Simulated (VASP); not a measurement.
# Ta3Ru2 (Amm2) in VASP: single point with PBEsol

Aim: the single point of Ta3Ru2 with PBEsol.

Program: VASP 6.6.1. These are calculated values, not measurements. Logs are shortened: lines on timing, memory, paths and dates and some standing lists are left out, and cuts for length are marked.

## (1) The cell of the first run

It takes space group Amm2 (No. 38, orthorhombic). Conventional cell: a = 3.189 Å, b = 3.189 Å, c = 31.272 Å, α = 90.00°, β = 90.00°, γ = 90.00°. Ta (site symmetry mm2) has 4 Ru at 2.78 Å and 11 Ta at 2.79 to 3.64 Å within 3.7 Å. Within 3.0 Å of Ta (site symmetry mm2) lie 2 Ta at 2.29 Å and 4 Ru at 2.78 Å. Ta (site symmetry mm2) has 8 Ru at 2.71 to 2.72 Å and 6 Ta at 3.05 to 3.19 Å within 3.6 Å. Ta (site symmetry mm2) has 8 Ru at 2.72 Å and 6 Ta at 3.05 to 3.19 Å within 3.6 Å. Within 3.6 Å of Ta (site symmetry mm2) lie 8 Ru at 2.71 to 2.72 Å and 6 Ta at 3.05 to 3.19 Å. Within 3.0 Å of Ta (site symmetry mm2) lie 6 Ta at 2.29 to 2.79 Å. Within 3.7 Å of Ru (site symmetry mm2) lie 10 Ta at 2.71 to 3.63 Å and 5 Ru at 3.03 to 3.19 Å. Ru (site symmetry mm2) has 8 Ta at 2.72 Å and 6 Ru at 3.03 to 3.19 Å within 3.6 Å.

## (2) Single point, PBEsol (the part above a cut slid along it)

The input, INCAR:

```
SYSTEM = Ta3Ru2
PREC = Accurate
ENCUT = 500
EDIFF = 1E-6
ISMEAR = 0
SIGMA = 0.15
LREAL = .FALSE.
LASPH = .TRUE.
NELM = 120
ALGO = Normal
ISIF = 2
LWAVE = .FALSE.
LCHARG = .FALSE.
GGA = PS
ISYM = 0
NBANDS = 72
GGA_COMPAT = .FALSE.
KPAR = 4
```

The input, KPOINTS:

```
Automatic mesh
0
G
  12 12 3
  0 0 0
```

The input, POSCAR:

```
Ta3Ru2
1.0
   -3.1889496264      0.0000000000      0.0000000000
    0.0000000000     -3.1889496264      0.0000000000
   -1.5944748132      0.0000000000     15.6359032188
Ta Ru
6 4
Direct
    0.5785969010      0.0000000000      0.8428061979
    0.9738030990      0.0000000000      0.0523938021
    0.8738237890      1.0000000000      0.2523524220
    0.7762000000      1.0000000000      0.4476000000
    0.6785762110      1.0000000000      0.6428475780
    0.0262000000      0.5000000000      0.9476000000
    0.4218156119      0.5000000000      0.1563687761
    0.3249040249      0.5000000000      0.3501919502
    0.2274959751      0.5000000000      0.5450080498
    0.1305843881      0.5000000000      0.7388312239
```

Potentials or basis: VASP PAW PBE potentials, release 64 (Ta_pv, Ru_pv).

On the command line:

```console
cat potpaw_PBE.64/Ta_pv/POTCAR potpaw_PBE.64/Ru_pv/POTCAR > POTCAR
mpirun -np 4 vasp_std > vasp.out
```

OUTCAR:

```text
SYSTEM = Ta3Ru2
   PREC = Accurate
   ENCUT = 500
   EDIFF = 1E-6
   ISMEAR = 0
   LREAL = .FALSE.
   LASPH = .TRUE.
   NELM = 120
   ISIF = 2
   GGA = PS
   ISYM = 0

 ion  position               nearest neighbor table
   1  0.579  0.000  0.843-  10 2.78  10 2.78  10 2.78  10 2.78   6 2.79   6 2.79   6 2.79   6 2.79
                             5 3.13
   2  0.974  0.000  0.052-   6 2.29   6 2.29   7 2.78   7 2.78   7 2.78   7 2.78   3 3.13
   3  0.874  0.000  0.252-   7 2.71   7 2.71   7 2.71   7 2.71   8 2.72   8 2.72   8 2.72   8 2.72
                             4 3.05   2 3.13
   4  0.776  0.000  0.448-   8 2.72   8 2.72   9 2.72   9 2.72   8 2.72   8 2.72   9 2.72   9 2.72
                             3 3.05   5 3.05
   5  0.679  0.000  0.643-  10 2.71  10 2.71  10 2.71  10 2.71   9 2.72   9 2.72   9 2.72   9 2.72
                             4 3.05   1 3.13
   6  0.026  0.500  0.948-   2 2.29   2 2.29   1 2.79   1 2.79   1 2.79   1 2.79  10 3.26
   7  0.422  0.500  0.156-   3 2.71   3 2.71   3 2.71   3 2.71   2 2.78   2 2.78   2 2.78   2 2.78
                             8 3.03
   8  0.325  0.500  0.350-   4 2.72   4 2.72   4 2.72   4 2.72   3 2.72   3 2.72   3 2.72   3 2.72
                             7 3.03   9 3.05
   9  0.227  0.500  0.545-   4 2.72   4 2.72   4 2.72   4 2.72   5 2.72   5 2.72   5 2.72   5 2.72
                            10 3.03   8 3.05
  10  0.131  0.500  0.739-   5 2.71   5 2.71   5 2.71   5 2.71   1 2.78   1 2.78   1 2.78   1 2.78
                             9 3.03   6 3.26

IMPORTANT INFORMATION: All symmetrisations will be switched off!
NOSYMM: (Re-)initialisation of all symmetry stuff for point group C_1.

----------------------------------------------------------------------------------------

                                     Primitive cell

  volume of cell :     159.0077

  direct lattice vectors                    reciprocal lattice vectors
    -3.188949626  0.000000000  0.000000000    -0.313582877  0.000000000 -0.031977686
     0.000000000 -3.188949626  0.000000000     0.000000000 -0.313582877  0.000000000
    -1.594474813  0.000000000 15.635903219     0.000000000  0.000000000  0.063955372

  length of vectors
     3.188949626  3.188949626 15.716991423     0.315209127  0.313582877  0.063955372

  position of ions in fractional coordinates (direct lattice)
     0.578596901  0.000000000  0.842806198
     0.973803099  0.000000000  0.052393802
     0.873823789  0.000000000  0.252352422
     0.776200000  0.000000000  0.447600000
     0.678576211  0.000000000  0.642847578
     0.026200000  0.500000000  0.947600000
     0.421815612  0.500000000  0.156368776
     0.324904025  0.500000000  0.350191950
     0.227495975  0.500000000  0.545008050
     0.130584388  0.500000000  0.738831224

  ion indices of the primitive-cell ions
   primitive index   ion index
                 1           1
                 2           2
                 3           3
                 4           4
                 5           5
                 6           6
                 7           7
                 8           8
                 9           9
                10          10

----------------------------------------------------------------------------------------

 KPOINTS: Automatic mesh

Automatic generation of k-mesh.
 Grid dimensions read from file:
 generate k-points for:   12   12    3

 Generating k-lattice:

  Cartesian coordinates                     Fractional coordinates (reciprocal lattice)
    -0.026131906  0.000000000 -0.002664807     0.083333333  0.000000000 -0.000000000
     0.000000000 -0.026131906  0.000000000     0.000000000  0.083333333  0.000000000
     0.000000000  0.000000000  0.021318457     0.000000000  0.000000000  0.333333333

  Length of vectors
     0.026267427  0.026131906  0.021318457

  Shift w.r.t. Gamma in fractional coordinates (k-lattice)
     0.000000000  0.000000000  0.000000000

 -----------------------------------------------------------------------------
|                                                                             |
|           W    W    AA    RRRRR   N    N  II  N    N   GGGG   !!!           |
|           W    W   A  A   R    R  NN   N  II  NN   N  G    G  !!!           |
|           W    W  A    A  R    R  N N  N  II  N N  N  G       !!!           |
|           W WW W  AAAAAA  RRRRR   N  N N  II  N  N N  G  GGG   !            |
|           WW  WW  A    A  R   R   N   NN  II  N   NN  G    G                |
|           W    W  A    A  R    R  N    N  II  N    N   GGGG   !!!           |
|                                                                             |
|     Your reciprocal lattice and k-lattice belong to different lattice       |
|     classes:                                                                |
|                                                                             |
|        The reciprocal lattice is base centered orthorhombic,                |
|        whereas your k-lattice is simple monoclinic.                         |
|                                                                             |
|     Results are often still useful ...                                      |
|                                                                             |
 -----------------------------------------------------------------------------

 WARNING: IBZKPT: internal override: KBLOWUP is changed to .FALSE.
      ... skipping the blow-up phase ...

 Subroutine IBZKPT returns following result:
 ===========================================

 Found    218 irreducible k-points:

 Following reciprocal coordinates:
            Coordinates               Weight
  0.000000  0.000000  0.000000      1.000000
  0.083333  0.000000  0.000000      2.000000
  0.166667  0.000000  0.000000      2.000000
  0.250000  0.000000 -0.000000      2.000000
  0.333333  0.000000 -0.000000      2.000000
  0.416667  0.000000  0.000000      2.000000
[... 16 lines left out ...]
  0.250000  0.166667 -0.000000      2.000000
  0.333333  0.166667 -0.000000      2.000000
 [... further k-points ...]
   k-points           NKPTS =    218   k-points in BZ     NKDIM =    218   number of bands    NBANDS=     72
   number of dos      NEDOS =    301   number of ions     NIONS =     10
   total plane-waves  NPLWV =  69120
   dimension x,y,z NGX =    24 NGY =   24 NGZ =  120
   dimension x,y,z NGXF=    48 NGYF=   48 NGZF=  240
   ions per type =               6   4
   NGX,Y,Z   is equivalent  to a cutoff of  12.51, 12.51, 12.69 a.u.
   NGXF,Y,Z  is equivalent  to a cutoff of  25.02, 25.02, 25.39 a.u.
 SYSTEM =  Ta3Ru2
   PREC   = accura    normal or accurate (medium, high low for compatibility)
   ISTART =      0    job   : 0-new  1-cont  2-samecut
   ICHARG =      2    charge: 1-file 2-atom 10-const
   ISPIN  =      1    spin polarized calculation?
   LNONCOLLINEAR =      F non collinear calculations
   LSORBIT =      F    spin-orbit coupling
   LASPH  =      T    aspherical Exc in radial PAW
   ENCUT  =  500.0 eV  36.75 Ry    6.06 a.u.   5.81  5.81 28.66*2*pi/ulx,y,z
   NELM   =    120;   NELMIN=  2; NELMDL= -5     # of ELM steps
   EDIFF  = 0.1E-05   stopping-criterion for ELM
   LREAL  =      F    real-space projection
   EDIFFG = 0.1E-04   stopping-criterion for IOM
   NSW    =      0    number of steps for IOM
   IBRION =     -1    ionic relax: 0-MD 1-quasi-New 2-CG
   NFREE  =      0    steps in history (QN), initial steepest desc. (CG)
   ISIF   =      2    stress and relaxation
   ISYM   =      0    0-nonsym 1-usesym 2-fastsym
   POTIM  = 0.5000    time-step for ionic-motion
   TEBEG  =    0.0;   TEEND  =   0.0 temperature during run
   PSTRESS=    0.0 pullay stress
   NELECT =     122.0000    total number of electrons
   NUPDOWN=      -1.0000    fix difference up-down
   EMIN   =  10.00;   EMAX   =-10.00  energy-range for DOS
   EFERMI =   0.00;   METHOD = LEGACY
   ISMEAR =     0;   SIGMA  =   0.15  broadening in eV -4-tet -1-fermi 0-gaus
   EFERMI_NEDOS =   21; number of points for ismear=-14 and -15
   IALGO  =     38    algorithm
   IMIX   =      4    mixing-type and parameters
     AMIX     =   0.40;   BMIX     =  1.00
     AMIX_MAG =   1.60;   BMIX_MAG =  1.00
  volume/ion in A,a.u.               =      15.90       107.30
  Fermi-wavevector in a.u.,A,eV,Ry     =   1.498725  2.832180 30.561097  2.246177
  Thomas-Fermi vector in A             =   2.610447
   LORBIT       =      0    0 simple, 1 ext, 2 COOP (PROOUT), +10 PAW based schemes
   GGA     = PS    functional components
   LHFCALC =     F    Hartree Fock is set to
   AEXX    =    0.0000 exact exchange contribution
   IVDW    =     0    specifies the selected vdW correction
   LEPSILON=     F    determine dielectric tensor
   LRPA    =     F    only Hartree local field effects (RPA)
 non-spin polarized calculation
 Gauss-broadening in eV      SIGMA  =   0.15
  energy-cutoff  :      500.00
  volume of cell :      159.01
 maximum number of plane-waves:      4088
   NGX = 11   NGY = 11   NGZ = 57

 number of electron     121.9999987 magnetization

 Free energy of the ion-electron system (eV)
  ---------------------------------------------------
  ext. energy  EPLUGINS =         0.00000000
  ---------------------------------------------------
  free energy    TOTEN  =      -114.46805989 eV

  energy without entropy =     -114.33211091  energy(sigma->0) =     -114.40008540

 E-fermi :   8.7298     XC(G=0): -13.3358

 val. band max:        8.7282567949   @ k =  -0.0833   0.5000   0.3333
 cond. band min:       8.7299805036   @ k =   0.2500   0.5000   0.3333
 fundamental gap:      0.0017237088
 Fermi energy:         8.7298273032

 k-point     1 :       0.0000    0.0000    0.0000
  band No.  band energies     occupation
      1     -34.4893      2.00000
      2     -34.4184      2.00000
      3     -34.4134      2.00000
      4     -34.4111      2.00000
      5     -34.4045      2.00000
      6     -34.3971      2.00000
[... 64 lines left out ...]
     71      10.1008      0.00000
     72      10.1875      0.00000
[... 1723 lines left out ...]
     71      10.2463      0.00000
     72      10.4045      0.00000

 [... further k-points ...]

------------------------ aborting loop because EDIFF is reached ----------------------------------------

  FORCE on cell =-STRESS in cart. coord.  units (eV):
  Direction    XX          YY          ZZ          XY          YZ          ZX
  --------------------------------------------------------------------------------------
  -------------------------------------------------------------------------------------
  Total       -3.0995568      9.7669829     12.3751183      0.0000120      0.0000043     -0.0011578
  in kB      -31.2314317     98.4130563    124.6928786      0.0001206      0.0000435     -0.0116664
  external PRESSURE =      63.9581678 kB  Pullay stress =       0.0000000 kB

 VOLUME and BASIS-vectors are now :
 -----------------------------------------------------------------------------
  energy-cutoff  :      500.00
  volume of cell :      159.01
      direct lattice vectors                 reciprocal lattice vectors
    -3.188949626  0.000000000  0.000000000    -0.313582877  0.000000000 -0.031977686
     0.000000000 -3.188949626  0.000000000     0.000000000 -0.313582877  0.000000000
    -1.594474813  0.000000000 15.635903219     0.000000000  0.000000000  0.063955372

 POSITION                                       TOTAL-FORCE (eV/Angst)
 -----------------------------------------------------------------------------------
     -3.18895      0.00000     13.17804         0.000109      0.000000      0.038682
     -3.18895      0.00000      0.81922         0.002467      0.000000      7.390291
     -3.18895      0.00000      3.94576         0.000097      0.000000     -0.536185
     -3.18895      0.00000      6.99863        -0.000936      0.000000     -0.041363
     -3.18895      0.00000     10.05150        -0.000165      0.000000      0.127524
     -1.59447     -1.59447     14.81658        -0.001946      0.000000     -7.384194
     -1.59447     -1.59447      2.44497        -0.001615      0.000001      0.609770
     -1.59447     -1.59447      5.47557         0.001135     -0.000000      0.009112
     -1.59447     -1.59447      8.52169         0.001168     -0.000000     -0.061188
     -1.59447     -1.59447     11.55229        -0.000315     -0.000001     -0.152450
 -----------------------------------------------------------------------------------
    total drift:                                0.000113     -0.000000     -0.000257

  FREE ENERGIE OF THE ION-ELECTRON SYSTEM (eV)
  ---------------------------------------------------
  free  energy   TOTEN  =      -114.4680598884 eV

  energy  without entropy=     -114.3321109100  energy(sigma->0) =     -114.40008540
```

It took 12 min on 4 MPI ranks of Intel Xeon Platinum 8488C (Sapphire Rapids), shared host; peak memory 1.5 GiB.

What came out:

| Property | Result |
| --- | --- |
| Free energy | -114.4681 eV |
| Pressure | 6.4 GPa |
| Largest force | 7.390 eV/Å |
| Band gap on the k mesh | zero (bands 61 and 62 overlap by 0.59 eV) |

Forces on the atoms (eV/Å):
```
Ta   0.000  0.000  0.039
Ta   0.002  0.000  7.390
Ta   0.000  0.000 -0.536
Ta  -0.001  0.000 -0.041
Ta   0.000  0.000  0.128
Ta  -0.002  0.000 -7.384
Ru  -0.002  0.000  0.610
Ru   0.001  0.000  0.009
Ru   0.001  0.000 -0.061
Ru   0.000  0.000 -0.152
```

Stress tensor (GPa, compression positive):
```
-3.12  0.00  0.00
 0.00  9.84  0.00
 0.00  0.00 12.47
```

Caveat: the cell differs from its parent crystal (the part above a cut slid along it); the stress differs along the axes, from -3 to 12 GPa; the PAW data sets were made with another functional, which shifts forces and pressure a little; spin-orbit coupling is left out, which moves the levels of the heavy elements.
